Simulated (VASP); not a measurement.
The cell holds one Al (fcc) (100) slab, with vacuum along c, ions free to move until forces fall under 0.03 eV/Å, no reconstruction beyond this cell, dipole correction on.

Input:

```
Al
1.0
    2.85372     0.00000     0.00000
    0.00000     2.85372     0.00000
    0.00000     0.00000    31.09035
Al
8
Direct
  0.50000   0.00000   0.26763
  0.00000   0.50000   0.33378
  0.50000   0.00000   0.40094
  0.00000   0.50000   0.46739
  0.50000   0.00000   0.53261
  0.00000   0.50000   0.59906
  0.50000   0.00000   0.66622
  0.00000   0.50000   0.73237
```

Level of theory: PBE GGA, VASP's PBE PAW potentials (set 64) (plane waves; VASP). Run with 400 eV cut-off, 10×10×1 Γ-centred mesh, first-order Methfessel-Paxton smearing of 0.10 eV, potentials Al.

Slab and bulk use different k-meshes, so the surface energy is good to a few per cent at best.

Problem. Predict its surface energy, work function, band gap (on the k-mesh).

Solution. 
The surface energy is 0.94 J/m² and the work function is 4.23 eV. The band gap (on the k-mesh) is none (metal, semimetal or under 0.01 eV).

Measured: work function 4.31 eV (computed value off by -0.08 eV), as given by Richard Tran et al., Surface Science (2019), arXiv:1902.07811.

The cell is a thin slab with vacuum, built from Al (fcc): (100) face.
